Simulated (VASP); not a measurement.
# Ag4Bi3S4Cl8 (a cell with a defect) in VASP: a series of runs

The runs below take Ag4Bi3S4Cl8 (a cell with a defect) through single point, with PBE.

Everything below comes from runs of VASP 6.6.1. Logs are shortened: lines on timing, memory, paths and dates and some standing lists are left out, and cuts for length are marked.

### Step 1. The crystal as given

The cell holds a defect, 19 atoms: a = 7.964 Å, b = 7.157 Å, c = 8.848 Å, α = 90.00°, β = 90.00°, γ = 73.85°.

### Step 2. Single point, PBE

The input, INCAR:

```
ALGO = Fast ; EDIFF = 1E-6
ENCUT = 520 ; GGA = PE
ISIF = 2 ; ISMEAR = -1
LASPH = T ; LCHARG = F
LREAL = Auto ; LWAVE = F
NBANDS = 100 ; NELM = 60
PREC = Accurate ; SIGMA = 0.05
```

The input, KPOINTS:

```
k-points
0
Gamma
  2 2 2
```

The input, POSCAR:

```
Ag4Bi3S4Cl8
1.0
    7.9637200000      0.0000000000      0.0000000000
    1.9909300000     -6.8747500000      0.0000000000
    0.0000000000      0.0000000000     -8.8481320000
Cl Bi Ag S
8 3 4 4
Direct
    0.1798710205      0.3512587367      0.4355187061
    0.3296256330      0.7375235463      0.9502176279
    0.3294965451      0.7376365686      0.5486607795
    0.1797473320      0.3513129932      0.0633934937
    0.6695856861      0.2880036365      0.4397088561
    0.8131555130      0.7028942143      0.9491190909
    0.8131269334      0.7028578494      0.5496300236
    0.6696258989      0.2879357068      0.0590452312
    0.3361408298      0.5582635005      0.2494888187
    0.6534125354      0.3808976326      0.7493927532
    0.8552806060      0.5819535256      0.2493736531
    0.0010151215     -0.0299021783      0.5142276358
    0.0011101471     -0.0300160733     -0.0155678057
    0.5096102823     -0.0129254155      0.5061945278
    0.5095950333     -0.0128448307     -0.0072715913
    0.4511995685      0.1538517037      0.7494402208
    0.0348547023      0.8452883378      0.2493587347
    0.9667113675      0.1499622532      0.7493585087
    0.5407540814      0.8525070730      0.2494451936
```

Potentials or basis: VASP PAW PBE potentials, release 64 (Cl, Bi_d, Ag, S).

On the command line:

```console
$ cat potpaw_PBE.64/Cl/POTCAR potpaw_PBE.64/Bi_d/POTCAR potpaw_PBE.64/Ag/POTCAR potpaw_PBE.64/S/POTCAR > POTCAR
$ mpirun -np 1 vasp_std > vasp.out
```

OUTCAR:

```text
EDIFF = 1E-6
   ENCUT = 520
   GGA = PE
   ISIF = 2
   ISMEAR = -1
   LASPH = T
   LREAL = Auto
   NELM = 60
   PREC = Accurate

 ion  position               nearest neighbor table
   1  0.180  0.351  0.436-   9 2.73  11 3.12
   2  0.330  0.738  0.950-  15 2.61  13 2.70   9 2.94
   3  0.329  0.738  0.549-  14 2.61  12 2.70   9 2.94
   4  0.180  0.351  0.063-   9 2.74  11 3.12
   5  0.670  0.288  0.440-  10 2.81  14 2.85  12 3.04   9 3.28
   6  0.813  0.703  0.949-  15 2.72  13 2.75  11 2.79
   7  0.813  0.703  0.550-  14 2.72  12 2.75  11 2.79
   8  0.670  0.288  0.059-  10 2.81  15 2.85  13 3.04   9 3.28
   9  0.336  0.558  0.249-  17 2.69   1 2.73   4 2.74   3 2.94   2 2.94  19 3.00   5 3.28   8 3.28
                            11 3.79
  10  0.653  0.381  0.749-  18 2.58  16 2.59   8 2.81   5 2.81
  11  0.855  0.582  0.249-  17 2.66  19 2.71   7 2.79   6 2.79   4 3.12   1 3.12   9 3.79
  12  0.001  0.970  0.514-  18 2.42  17 2.50   3 2.70   7 2.75   5 3.04
  13  0.001  0.970  0.984-  18 2.42  17 2.50   2 2.70   6 2.75   8 3.04
  14  0.510  0.987  0.506-  16 2.44  19 2.45   3 2.61   7 2.72   5 2.85
  15  0.510  0.987  0.993-  16 2.44  19 2.45   2 2.61   6 2.72   8 2.85
  16  0.451  0.154  0.749-  14 2.44  15 2.44  10 2.59
  17  0.035  0.845  0.249-  12 2.50  13 2.50  11 2.66   9 2.69
  18  0.967  0.150  0.749-  13 2.42  12 2.42  10 2.58
  19  0.541  0.853  0.249-  15 2.45  14 2.45  11 2.71   9 3.00

  LATTYP: Found a simple monoclinic cell.
 ALAT       =     7.1572333920
 B/A-ratio  =     1.2362503101
 C/A-ratio  =     1.1126813342
 COS(beta)  =    -0.2781703336

  Lattice vectors:

 A1 = (   1.9909300000,  -6.8747500000,   0.0000000000)
 A2 = (   0.0000000000,   0.0000000000,   8.8481320000)
 A3 = (  -7.9637200000,   0.0000000000,   0.0000000000)

Analysis of symmetry for initial positions (statically):
=====================================================================
 Subroutine PRICEL returns:
 Original cell was already a primitive cell.

 Routine SETGRP: Setting up the symmetry group for a
 simple monoclinic supercell.

 Subroutine GETGRP returns: Found  1 space group operations
 (whereof  1 operations were pure point group operations)
 out of a pool of  4 trial point group operations.

The static configuration has the point symmetry C_1 .

Analysis of symmetry for dynamics (positions and initial velocities):
=====================================================================
 Subroutine PRICEL returns:
 Original cell was already a primitive cell.

 Routine SETGRP: Setting up the symmetry group for a
 simple monoclinic supercell.

 Subroutine GETGRP returns: Found  1 space group operations
 (whereof  1 operations were pure point group operations)
 out of a pool of  4 trial point group operations.

The dynamic configuration has the point symmetry C_1 .

 Subroutine INISYM returns: Found  1 space group operations
 (whereof  1 operations are pure point group operations),
 and found     1 'primitive' translations

----------------------------------------------------------------------------------------

                                     Primitive cell

  volume of cell :     484.4227

  direct lattice vectors                    reciprocal lattice vectors
     7.963720000  0.000000000  0.000000000     0.125569457  0.036364959  0.000000000
     1.990930000 -6.874750000  0.000000000     0.000000000 -0.145459835  0.000000000
     0.000000000  0.000000000 -8.848132000     0.000000000  0.000000000 -0.113018205

  length of vectors
     7.963720000  7.157233392  8.848132000     0.130729105  0.145459835  0.113018205

  position of ions in fractional coordinates (direct lattice)
     0.179871021  0.351258737  0.435518706
     0.329625633  0.737523546  0.950217628
     0.329496545  0.737636569  0.548660779
     0.179747332  0.351312993  0.063393494
     0.669585686  0.288003637  0.439708856
     0.813155513  0.702894214  0.949119091
[... 11 lines left out ...]
     0.966711367  0.149962253  0.749358509
     0.540754081  0.852507073  0.249445194

  ion indices of the primitive-cell ions
   primitive index   ion index
                 1           1
                 2           2
                 3           3
                 4           4
                 5           5
                 6           6
[... 11 lines left out ...]
                18          18
                19          19

----------------------------------------------------------------------------------------

 KPOINTS: k-points

Automatic generation of k-mesh.
 Grid dimensions read from file:
 generate k-points for:    2    2    2

 Generating k-lattice:

  Cartesian coordinates                     Fractional coordinates (reciprocal lattice)
     0.062784729  0.018182479  0.000000000     0.500000000 -0.000000000  0.000000000
     0.000000000 -0.072729917  0.000000000     0.000000000  0.500000000  0.000000000
     0.000000000  0.000000000 -0.056509103     0.000000000  0.000000000  0.500000000

  Length of vectors
     0.065364552  0.072729917  0.056509103

  Shift w.r.t. Gamma in fractional coordinates (k-lattice)
     0.000000000  0.000000000  0.000000000

 Subroutine IBZKPT returns following result:
 ===========================================

 Found      8 irreducible k-points:

 Following reciprocal coordinates:
            Coordinates               Weight
  0.000000  0.000000  0.000000      1.000000
  0.500000 -0.000000  0.000000      1.000000
  0.000000  0.500000  0.000000      1.000000
  0.500000  0.500000  0.000000      1.000000
  0.000000  0.000000  0.500000      1.000000
  0.500000 -0.000000  0.500000      1.000000
  0.000000  0.500000  0.500000      1.000000
  0.500000  0.500000  0.500000      1.000000
   k-points           NKPTS =      8   k-points in BZ     NKDIM =      8   number of bands    NBANDS=    100
   number of dos      NEDOS =    301   number of ions     NIONS =     19
   total plane-waves  NPLWV = 226800
   dimension x,y,z NGX =    60 NGY =   54 NGZ =   70
   dimension x,y,z NGXF=   120 NGYF=  108 NGZF=  140
   ions per type =               8   3   4   4
   NGX,Y,Z   is equivalent  to a cutoff of  12.53, 12.54, 13.15 a.u.
   NGXF,Y,Z  is equivalent  to a cutoff of  25.05, 25.09, 26.30 a.u.
 SYSTEM =  unknown system
   PREC   = accura    normal or accurate (medium, high low for compatibility)
   ISTART =      0    job   : 0-new  1-cont  2-samecut
   ICHARG =      2    charge: 1-file 2-atom 10-const
   ISPIN  =      1    spin polarized calculation?
   LNONCOLLINEAR =      F non collinear calculations
   LSORBIT =      F    spin-orbit coupling
   LASPH  =      T    aspherical Exc in radial PAW
   ENCUT  =  520.0 eV  38.22 Ry    6.18 a.u.  14.81 13.31 16.45*2*pi/ulx,y,z
   NELM   =     60;   NELMIN=  2; NELMDL= -5     # of ELM steps
   EDIFF  = 0.1E-05   stopping-criterion for ELM
   LREAL  =      T    real-space projection
   EDIFFG = 0.1E-04   stopping-criterion for IOM
   NSW    =      0    number of steps for IOM
   IBRION =     -1    ionic relax: 0-MD 1-quasi-New 2-CG
   NFREE  =      0    steps in history (QN), initial steepest desc. (CG)
   ISIF   =      2    stress and relaxation
   ISYM   =      2    0-nonsym 1-usesym 2-fastsym
   POTIM  = 0.5000    time-step for ionic-motion
   TEBEG  =    0.0;   TEEND  =   0.0 temperature during run
   PSTRESS=    0.0 pullay stress
   NELECT =     169.0000    total number of electrons
   NUPDOWN=      -1.0000    fix difference up-down
   EMIN   =  10.00;   EMAX   =-10.00  energy-range for DOS
   EFERMI =   0.00;   METHOD = LEGACY
   ISMEAR =    -1;   SIGMA  =   0.05  broadening in eV -4-tet -1-fermi 0-gaus
   EFERMI_NEDOS =   21; number of points for ismear=-14 and -15
   IALGO  =     68    algorithm
   IMIX   =      4    mixing-type and parameters
     AMIX     =   0.40;   BMIX     =  1.00
     AMIX_MAG =   1.60;   BMIX_MAG =  1.00
  volume/ion in A,a.u.               =      25.50       172.06
  Fermi-wavevector in a.u.,A,eV,Ry     =   1.152468  2.177849 18.071022  1.328183
  Thomas-Fermi vector in A             =   2.289119
   LORBIT       =      0    0 simple, 1 ext, 2 COOP (PROOUT), +10 PAW based schemes
   GGA     = PE    functional components
   LHFCALC =     F    Hartree Fock is set to
   AEXX    =    0.0000 exact exchange contribution
   IVDW    =     0    specifies the selected vdW correction
   LEPSILON=     F    determine dielectric tensor
   LRPA    =     F    only Hartree local field effects (RPA)
 non-spin polarized calculation
 RMM-DIIS sequential band-by-band and
  energy-cutoff  :      520.00
  volume of cell :      484.42
 maximum number of plane-waves:     13068
 NGX is ok and might be reduce to    60
   NGX = 29   NGY = 27   NGZ = 33

 number of electron     168.9999993 magnetization

 Free energy of the ion-electron system (eV)
  ---------------------------------------------------
  ext. energy  EPLUGINS =         0.00000000
  ---------------------------------------------------
  free energy    TOTEN  =       -62.46220040 eV

  energy without entropy =      -62.39623482  energy(sigma->0) =      -62.42921761

 E-fermi :   3.0865     XC(G=0):  -9.0583

 val. band max:        3.0181199163   @ k =   0.0000   0.0000   0.0000
 cond. band min:       3.1093499689   @ k =   0.5000   0.5000   0.0000
 fundamental gap:      0.0912300525
 Fermi energy:         3.0864947683

 k-point     1 :       0.0000    0.0000    0.0000
  band No.  band energies     occupation
      1     -19.9201      2.00000
      2     -19.8941      2.00000
      3     -19.8873      2.00000
      4     -19.8763      2.00000
      5     -19.8688      2.00000
      6     -19.8618      2.00000
[... 88 lines left out ...]
     95       6.9841      0.00000
     96       7.2450      0.00000

 k-point     2 :       0.5000   -0.0000    0.0000
  band No.  band energies     occupation
      1     -19.9168      2.00000
      2     -19.8928      2.00000
      3     -19.8884      2.00000
      4     -19.8770      2.00000
      5     -19.8680      2.00000
      6     -19.8607      2.00000
[... 88 lines left out ...]
     95       6.8003      0.00000
     96       7.9085      0.00000

 k-point     3 :       0.0000    0.5000    0.0000
  band No.  band energies     occupation
      1     -19.9201      2.00000
      2     -19.8941      2.00000
      3     -19.8873      2.00000
      4     -19.8763      2.00000
      5     -19.8688      2.00000
      6     -19.8618      2.00000
[... 88 lines left out ...]
     95       6.9761      0.00000
     96       7.4492      0.00000

 k-point     4 :       0.5000    0.5000    0.0000
  band No.  band energies     occupation
      1     -19.9168      2.00000
      2     -19.8928      2.00000
      3     -19.8884      2.00000
      4     -19.8770      2.00000
      5     -19.8680      2.00000
      6     -19.8607      2.00000
[... 88 lines left out ...]
     95       6.9638      0.00000
     96       7.4836      0.00000

 k-point     5 :       0.0000    0.0000    0.5000
  band No.  band energies     occupation
      1     -19.9201      2.00000
      2     -19.8941      2.00000
      3     -19.8873      2.00000
      4     -19.8763      2.00000
      5     -19.8688      2.00000
      6     -19.8618      2.00000
[... 88 lines left out ...]
     95       6.8681      0.00000
     96       7.3882      0.00000

 k-point     6 :       0.5000   -0.0000    0.5000
  band No.  band energies     occupation
      1     -19.9167      2.00000
      2     -19.8928      2.00000
      3     -19.8884      2.00000
      4     -19.8770      2.00000
      5     -19.8680      2.00000
      6     -19.8607      2.00000
[... 88 lines left out ...]
     95       6.7886      0.00000
     96       7.8674      0.00000

 k-point     7 :       0.0000    0.5000    0.5000
  band No.  band energies     occupation
      1     -19.9201      2.00000
      2     -19.8941      2.00000
      3     -19.8873      2.00000
      4     -19.8763      2.00000
      5     -19.8688      2.00000
      6     -19.8618      2.00000
[... 88 lines left out ...]
     95       6.8642      0.00000
     96       7.9460      0.00000

 k-point     8 :       0.5000    0.5000    0.5000
  band No.  band energies     occupation
      1     -19.9167      2.00000
      2     -19.8928      2.00000
      3     -19.8884      2.00000
      4     -19.8770      2.00000
      5     -19.8680      2.00000
      6     -19.8607      2.00000
[... 88 lines left out ...]
     95       6.9158      0.00000
     96       7.7691      0.00000
 [bands above 96 left out]

------------------------ aborting loop because EDIFF is reached ----------------------------------------

  FORCE on cell =-STRESS in cart. coord.  units (eV):
  Direction    XX          YY          ZZ          XY          YZ          ZX
  --------------------------------------------------------------------------------------
  -------------------------------------------------------------------------------------
  Total        2.6016360     -1.2531966      1.7197153     -0.1795846      0.0059682     -0.0011602
  in kB        8.6046385     -4.1448166      5.6877783     -0.5939572      0.0197393     -0.0038374
  external PRESSURE =       3.3825334 kB  Pullay stress =       0.0000000 kB

 VOLUME and BASIS-vectors are now :
 -----------------------------------------------------------------------------
  energy-cutoff  :      520.00
  volume of cell :      484.42
      direct lattice vectors                 reciprocal lattice vectors
     7.963720000  0.000000000  0.000000000     0.125569457  0.036364959  0.000000000
     1.990930000 -6.874750000  0.000000000     0.000000000 -0.145459835  0.000000000
     0.000000000  0.000000000 -8.848132000     0.000000000  0.000000000 -0.113018205

 POSITION                                       TOTAL-FORCE (eV/Angst)
 -----------------------------------------------------------------------------------
      2.13177     -2.41482     -3.85353         0.003045     -0.001280      0.000604
      4.09340     -5.07029     -8.40765         0.007402     -0.007780     -0.004680
      4.09260     -5.07107     -4.85462         0.006137     -0.006385      0.004306
      2.13090     -2.41519     -0.56091         0.004482     -0.001073     -0.002167
      5.90579     -1.97995     -3.89060         0.000724      0.002723     -0.001849
      7.87516     -4.83222     -8.39793         0.000632     -0.003917     -0.003161
[... 11 lines left out ...]
      7.99718     -1.03095     -6.63042         0.000840     -0.003396      0.000095
      6.00370     -5.86077     -2.20712         0.002030      0.000968     -0.000347
 -----------------------------------------------------------------------------------
    total drift:                               -0.020688     -0.000231      0.007879

  FREE ENERGIE OF THE ION-ELECTRON SYSTEM (eV)
  ---------------------------------------------------
  free  energy   TOTEN  =       -62.4622003993 eV

  energy  without entropy=      -62.3962348229  energy(sigma->0) =      -62.42921761
```

Wall time 7.1 min (1 thread of Intel Xeon Platinum 8488C (Sapphire Rapids), shared host); peak memory 0.63 GiB.

What came out:

- Free energy: -62.4622 eV
- Pressure: 0.3 GPa
- Largest force: 0.017 eV/Å
- Band gap on the k mesh: none (metal or under the smearing width)

Forces on the atoms (eV/Å):
```
Cl   0.003 -0.001  0.001
Cl   0.007 -0.008 -0.005
Cl   0.006 -0.006  0.004
Cl   0.004 -0.001 -0.002
Cl   0.001  0.003 -0.002
Cl   0.001 -0.004 -0.003
Cl   0.002 -0.004  0.001
Cl   0.001  0.002  0.000
Bi  -0.012 -0.001  0.007
Bi  -0.005 -0.002  0.003
Bi  -0.017  0.000 -0.001
Ag  -0.002  0.005 -0.005
Ag  -0.002  0.004  0.003
Ag   0.001  0.006 -0.005
Ag   0.000  0.009  0.007
S    0.006  0.000 -0.001
S    0.001  0.002 -0.002
S    0.001 -0.003  0.000
S    0.002  0.001  0.000
```

Stress tensor (GPa, compression positive):
```
 0.86 -0.06  0.00
-0.06 -0.41  0.00
 0.00  0.00  0.57
```

Levels at points of the mesh, in eV from the Fermi level:
```tsv
k point	band 81	band 82	band 83	band 84	band 85	band 86	band 87	band 88
(0.00, 0.00, 0.00)	-0.97	-0.85	-0.34	-0.34	-0.07	0.27	2.36	3.00
(0.50, 0.00, 0.00)	-0.75	-0.74	-0.32	-0.14	0.04	0.34	2.38	2.70
(0.00, 0.50, 0.00)	-0.92	-0.88	-0.16	-0.12	0.03	0.41	2.12	2.95
(0.50, 0.50, 0.00)	-0.81	-0.76	-0.38	-0.25	0.02	0.33	2.67	2.99
(0.00, 0.00, 0.50)	-0.84	-0.53	-0.39	-0.27	-0.26	0.17	2.51	2.74
(0.50, 0.00, 0.50)	-0.72	-0.65	-0.46	-0.27	0.07	0.18	2.28	2.85
(0.00, 0.50, 0.50)	-0.87	-0.50	-0.37	-0.19	0.08	0.19	2.28	2.52
(0.50, 0.50, 0.50)	-0.80	-0.73	-0.52	-0.33	-0.11	0.15	2.66	2.85
```

Caveat: the k mesh is coarse (spacing up to 0.46 Å⁻¹), so the values aren't converged; spin-orbit coupling is left out, which moves the levels of the heavy elements; an odd number of electrons without spin polarisation forces a metal; a magnetic or distorted state may lie lower.

(Part 1 of 2 ends here.)
